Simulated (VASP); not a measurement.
TiZn3, 4 atoms in the cell. It takes space group Pm-3m (No. 221, cubic). The conventional cell has a = 3.881 Å, b = 3.881 Å, c = 3.881 Å, α = 90.00°, β = 90.00°, γ = 90.00°. Zn (site symmetry 4/mmm) is surrounded by 8 Zn at 2.74 Å and 4 Ti at 2.74 Å. Ti (site symmetry m-3m) is surrounded by 12 Zn at 2.74 Å. The cell comes from a database or a generator and needn't be the stable form of this composition.

| Property | Result |
| --- | --- |
| Program | VASP 6.6.1 |
| Task | single point |
| Functional | PBEsol |
| Potentials or basis | VASP PAW PBE potentials, release 64 (Zn, Ti_sv) |
| Cutoff | 900 eV |
| k mesh | 9 × 9 × 9 |
| Occupations | methfessel-paxton, width 0.05 eV |
| Spin | no spin polarisation |
| Further INCAR settings | ADDGRID = False; ALGO = Normal; EDIFF = 1e-08; NBANDS = 32 |

Potentials or basis: VASP PAW PBE potentials, release 64 (Zn, Ti_sv).

Launch:

```console
$ cat potpaw_PBE.64/Zn/POTCAR potpaw_PBE.64/Ti_sv/POTCAR > POTCAR
$ mpirun -np 1 vasp_std > vasp.out
```

Hardware: 1 thread of Intel(R) Xeon(R) 6975P-C (Granite Rapids) (shared host).

Question: Estimate the wall time of this run.

Answer: It took 2.4 min on 1 thread of Intel(R) Xeon(R) 6975P-C (Granite Rapids), with other jobs on the host, peak memory 0.29 GiB. Counts: scf iterations 18, k points 35.
